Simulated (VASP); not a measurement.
# CsCd4As3 (P4/mmm) in VASP: single point with r2SCAN

Aim: the single point of CsCd4As3 with r2SCAN.

Everything below comes from runs of VASP 6.6.1. Logs are shortened: lines on timing, memory, paths and dates and some standing lists are left out, and cuts for length are marked.

**1. The cell of the first run**

Symmetry: P4/mmm, No. 123, tetragonal system. Conventional cell: a = 4.623 Å, b = 4.623 Å, c = 11.145 Å, α = 90.00°, β = 90.00°, γ = 90.00°. Within 5.3 Å of Cs (site symmetry 4/mmm) lie 8 As at 4.03 Å and 8 Cd at 4.46 Å and 4 Cs at 4.62 Å. Cd (site symmetry 2mm) has 4 As at 2.73 to 2.91 Å and 5 Cd at 3.27 to 3.52 Å within 3.6 Å. Within 3.6 Å of As (site symmetry 4mm) lie 4 Cd at 2.73 Å. As (site symmetry 4/mmm) has 8 Cd at 2.91 Å within 3.8 Å.

**2. Single point, r2SCAN**

File POSCAR:

```
CsCd4As3
1.0
    4.6228395500      0.0000000000      0.0000000000
    0.0000000000      4.6228395500      0.0000000000
    0.0000000000      0.0000000000     11.1451670200
Cs Cd As
1 4 3
Direct
    0.0000000000      0.0000000000      0.5000000000
    0.0000000000      0.5000000000      0.1581379189
    0.5000000000      0.0000000000      0.1581379189
    0.0000000000      0.5000000000      0.8418620811
    0.5000000000      0.0000000000      0.8418620811
    0.5000000000      0.5000000000      0.2880173639
    0.5000000000      0.5000000000      0.7119826361
    0.0000000000      0.0000000000      0.0000000000
```

File INCAR.step1:

```
SYSTEM = CsCd4As3
ALGO = Normal ; EDIFF = 1E-4
ENCUT = 520 ; GGA = PE
ISMEAR = -1 ; LASPH = .TRUE.
LCHARG = .FALSE. ; LREAL = .FALSE.
LWAVE = .TRUE. ; NBANDS = 46
NELM = 60 ; PREC = Accurate
SIGMA = 0.02
```

File INCAR.step2:

```
SYSTEM = CsCd4As3
ALGO = Normal ; EDIFF = 1E-6
ENCUT = 520 ; ISIF = 2
ISMEAR = -1 ; ISTART = 1
LASPH = .TRUE. ; LCHARG = .FALSE.
LMIXTAU = .TRUE. ; LREAL = .FALSE.
LWAVE = .FALSE. ; METAGGA = R2SCAN
NBANDS = 46 ; NELM = 60
PREC = Accurate ; SIGMA = 0.02
```

File KPOINTS:

```
k-points
0
G
  6 6 4
  0 0 0
```

Potentials or basis: VASP PAW PBE potentials, release 64 (Cs_sv, Cd, As).

The run is started by

```
$ cat potpaw_PBE.64/Cs_sv/POTCAR potpaw_PBE.64/Cd/POTCAR potpaw_PBE.64/As/POTCAR > POTCAR
$ cp INCAR.step1 INCAR
$ mpirun -np 1 vasp_std > vasp.out
$ cp INCAR.step2 INCAR
$ mpirun -np 1 vasp_std > vasp.out
```

OUTCAR:

```text
SYSTEM = CsCd4As3
   EDIFF = 1E-6
   ENCUT = 520
   ISIF = 2
   ISMEAR = -1
   ISTART = 1
   LASPH = .TRUE.
   LREAL = .FALSE.
   METAGGA = R2SCAN
   NELM = 60
   PREC = Accurate

 ion  position               nearest neighbor table
   1  0.000  0.000  0.500-
   2  0.000  0.500  0.158-   6 2.73   6 2.73   8 2.91   8 2.91   3 3.27   3 3.27   3 3.27   3 3.27
                             4 3.52
   3  0.500  0.000  0.158-   6 2.73   6 2.73   8 2.91   8 2.91   2 3.27   2 3.27   2 3.27   2 3.27
                             5 3.52
   4  0.000  0.500  0.842-   7 2.73   7 2.73   8 2.91   8 2.91   5 3.27   5 3.27   5 3.27   5 3.27
                             2 3.52
   5  0.500  0.000  0.842-   7 2.73   7 2.73   8 2.91   8 2.91   4 3.27   4 3.27   4 3.27   4 3.27
                             3 3.52
   6  0.500  0.500  0.288-   2 2.73   3 2.73   3 2.73   2 2.73
   7  0.500  0.500  0.712-   4 2.73   5 2.73   5 2.73   4 2.73
   8  0.000  0.000  0.000-   2 2.91   3 2.91   4 2.91   5 2.91   2 2.91   4 2.91   3 2.91   5 2.91

  LATTYP: Found a simple tetragonal cell.
 ALAT       =     4.6228395500
 C/A-ratio  =     2.4108920285

  Lattice vectors:

 A1 = (   4.6228395500,   0.0000000000,   0.0000000000)
 A2 = (   0.0000000000,   4.6228395500,   0.0000000000)
 A3 = (   0.0000000000,   0.0000000000,  11.1451670200)

Analysis of symmetry for initial positions (statically):
=====================================================================
 Subroutine PRICEL returns:
 Original cell was already a primitive cell.

 Routine SETGRP: Setting up the symmetry group for a
 simple tetragonal supercell.

 Subroutine GETGRP returns: Found 16 space group operations
 (whereof 16 operations were pure point group operations)
 out of a pool of 16 trial point group operations.

The static configuration has the point symmetry D_4h.

Analysis of symmetry for dynamics (positions and initial velocities):
=====================================================================
 Subroutine PRICEL returns:
 Original cell was already a primitive cell.

 Routine SETGRP: Setting up the symmetry group for a
 simple tetragonal supercell.

 Subroutine GETGRP returns: Found 16 space group operations
 (whereof 16 operations were pure point group operations)
 out of a pool of 16 trial point group operations.

The dynamic configuration has the point symmetry D_4h.

 Subroutine INISYM returns: Found 16 space group operations
 (whereof 16 operations are pure point group operations),
 and found     1 'primitive' translations

[... 105 lines left out ...]
   NELM   =     60;   NELMIN=  2; NELMDL=  0     # of ELM steps
   EDIFF  = 0.1E-05   stopping-criterion for ELM
   LREAL  =      F    real-space projection
   EDIFFG = 0.1E-04   stopping-criterion for IOM
   NSW    =      0    number of steps for IOM
   IBRION =     -1    ionic relax: 0-MD 1-quasi-New 2-CG
   NFREE  =      0    steps in history (QN), initial steepest desc. (CG)
   ISIF   =      2    stress and relaxation
   ISYM   =      2    0-nonsym 1-usesym 2-fastsym
   POTIM  = 0.5000    time-step for ionic-motion
   TEBEG  =    0.0;   TEEND  =   0.0 temperature during run
   PSTRESS=    0.0 pullay stress
   NELECT =      72.0000    total number of electrons
   NUPDOWN=      -1.0000    fix difference up-down
   EMIN   =  10.00;   EMAX   =-10.00  energy-range for DOS
   EFERMI =   0.00;   METHOD = LEGACY
   ISMEAR =    -1;   SIGMA  =   0.02  broadening in eV -4-tet -1-fermi 0-gaus
   EFERMI_NEDOS =   21; number of points for ismear=-14 and -15
   IALGO  =     38    algorithm
   IMIX   =      4    mixing-type and parameters
     AMIX     =   0.40;   BMIX     =  1.00
     AMIX_MAG =   1.60;   BMIX_MAG =  1.00
  volume/ion in A,a.u.               =      29.77       200.91
  Fermi-wavevector in a.u.,A,eV,Ry     =   1.098713  2.076266 16.424548  1.207170
  Thomas-Fermi vector in A             =   2.235095
   LORBIT       =      0    0 simple, 1 ext, 2 COOP (PROOUT), +10 PAW based schemes
   METAGGA = R2SCAN    functional components
   LHFCALC =     F    Hartree Fock is set to
   AEXX    =    0.0000 exact exchange contribution
   IVDW    =     0    specifies the selected vdW correction
   LEPSILON=     F    determine dielectric tensor
   LRPA    =     F    only Hartree local field effects (RPA)
 non-spin polarized calculation
  energy-cutoff  :      520.00
  volume of cell :      238.18
 maximum number of plane-waves:      6448
 NGX is ok and might be reduce to    36
   NGX = 17   NGY = 17   NGZ = 41

 number of electron      71.9999960 magnetization

 Free energy of the ion-electron system (eV)
  ---------------------------------------------------
  ext. energy  EPLUGINS =         0.00000000
  ---------------------------------------------------
  free energy    TOTEN  =      -152.33846742 eV

  energy without entropy =     -152.33846705  energy(sigma->0) =     -152.33846723

 E-fermi :   2.0869     XC(G=0):  -9.4360

 val. band max:        1.8911747036   @ k =   0.0000   0.0000   0.0000
 cond. band min:       2.2994522952   @ k =   0.0000   0.0000   0.0000
 fundamental gap:      0.4082775915
 Fermi energy:         2.0869048902

 k-point     1 :       0.0000    0.0000    0.0000
  band No.  band energies     occupation
      1     -21.1302      2.00000
      2      -9.7360      2.00000
      3      -9.4021      2.00000
      4      -9.2709      2.00000
      5      -7.6493      2.00000
      6      -7.4612      2.00000
[... 1165 lines left out ...]
     45       6.9226      0.00000
     46       6.9783      0.00000

 [... further k-points ...]
[... 5 lines left out ...]
  --------------------------------------------------------------------------------------
  -------------------------------------------------------------------------------------
  Total       -2.3241155     -2.3241155     -1.4079794      0.0000000      0.0000000      0.0000000
  in kB      -15.6337828    -15.6337828     -9.4711488      0.0000000      0.0000000      0.0000000
  external PRESSURE =     -13.5795715 kB  Pullay stress =       0.0000000 kB

 VOLUME and BASIS-vectors are now :
 -----------------------------------------------------------------------------
  energy-cutoff  :      520.00
  volume of cell :      238.18
      direct lattice vectors                 reciprocal lattice vectors
     4.622839550  0.000000000  0.000000000     0.216317263  0.000000000  0.000000000
     0.000000000  4.622839550  0.000000000     0.000000000  0.216317263  0.000000000
     0.000000000  0.000000000 11.145167020     0.000000000  0.000000000  0.089724990

 POSITION                                       TOTAL-FORCE (eV/Angst)
 -----------------------------------------------------------------------------------
      0.00000      0.00000      5.57258         0.000000      0.000000      0.000000
      0.00000      2.31142      1.76247         0.000000      0.000000     -0.012660
      2.31142      0.00000      1.76247        -0.000000      0.000000     -0.012660
      0.00000      2.31142      9.38269         0.000000     -0.000000      0.012660
      2.31142      0.00000      9.38269         0.000000      0.000000      0.012660
      2.31142      2.31142      3.21000         0.000000     -0.000000      0.045447
      2.31142      2.31142      7.93517        -0.000000      0.000000     -0.045447
      0.00000      0.00000      0.00000         0.000000      0.000000      0.000000
 -----------------------------------------------------------------------------------
    total drift:                                0.000000      0.000000      0.000000

  FREE ENERGIE OF THE ION-ELECTRON SYSTEM (eV)
  ---------------------------------------------------
  free  energy   TOTEN  =      -152.3384674164 eV

  energy  without entropy=     -152.3384670494  energy(sigma->0) =     -152.33846723
```

OUTCAR.step1:

```text
SYSTEM = CsCd4As3
   EDIFF = 1E-4
   ENCUT = 520
   GGA = PE
   ISMEAR = -1
   LASPH = .TRUE.
   LREAL = .FALSE.
   NELM = 60
[... 1423 lines left out ...]
      2.31142      2.31142      3.21000        -0.000000     -0.000000      0.278828
      2.31142      2.31142      7.93517         0.000000      0.000000     -0.278828
      0.00000      0.00000      0.00000        -0.000000     -0.000000      0.000000
 -----------------------------------------------------------------------------------
    total drift:                                0.000000      0.000000      0.000000

  FREE ENERGIE OF THE ION-ELECTRON SYSTEM (eV)
  ---------------------------------------------------
  free  energy   TOTEN  =       -19.8762917895 eV

  energy  without entropy=      -19.8760104104  energy(sigma->0) =      -19.87615110
```

Run time: 41 min. Hardware: 1 thread of Intel Xeon 8259CL, shared host; peak memory 0.52 GiB.

Results:

```yaml
Free_energy: -152.3385 eV
Pressure: -1.4 GPa
Largest_force: 0.045 eV/Å
Band_gap_on_the_k_mesh: 0.41 eV
```

Forces on the atoms (eV/Å):
```
Cs   0.000  0.000  0.000
Cd   0.000  0.000 -0.013
Cd   0.000  0.000 -0.013
Cd   0.000  0.000  0.013
Cd   0.000  0.000  0.013
As   0.000  0.000  0.045
As   0.000  0.000 -0.045
As   0.000  0.000  0.000
```

Levels at points of the mesh, in eV from the valence-band top:
```
           k point  band 33  band 34  band 35  band 36  band 37  band 38  band 39  band 40
(0.00, 0.00, 0.00)    -1.33    -0.10    -0.10     0.00     0.41     0.56     1.50     1.76
(0.50, 0.00, 0.00)    -1.14    -0.88    -0.86    -0.68     0.83     1.36     2.46     3.05
(0.50, 0.50, 0.00)    -2.33    -2.19    -2.19    -1.54     1.09     1.80     1.80     2.47
(0.00, 0.00, 0.50)    -1.28    -0.73    -0.14    -0.14     0.43     1.55     1.60     1.84
(0.50, 0.00, 0.50)    -1.14    -0.78    -0.77    -0.60     1.10     1.40     2.15     3.07
(0.50, 0.50, 0.50)    -2.32    -2.32    -2.05    -1.91     1.43     2.02     2.02     3.19
```

Caveat: semilocal functionals underestimate gaps, and a narrow one can read as zero; the PAW data sets were made with another functional, which shifts forces and pressure a little; spin-orbit coupling is left out, which moves the levels of the heavy elements. A k mesh can miss the band edges.
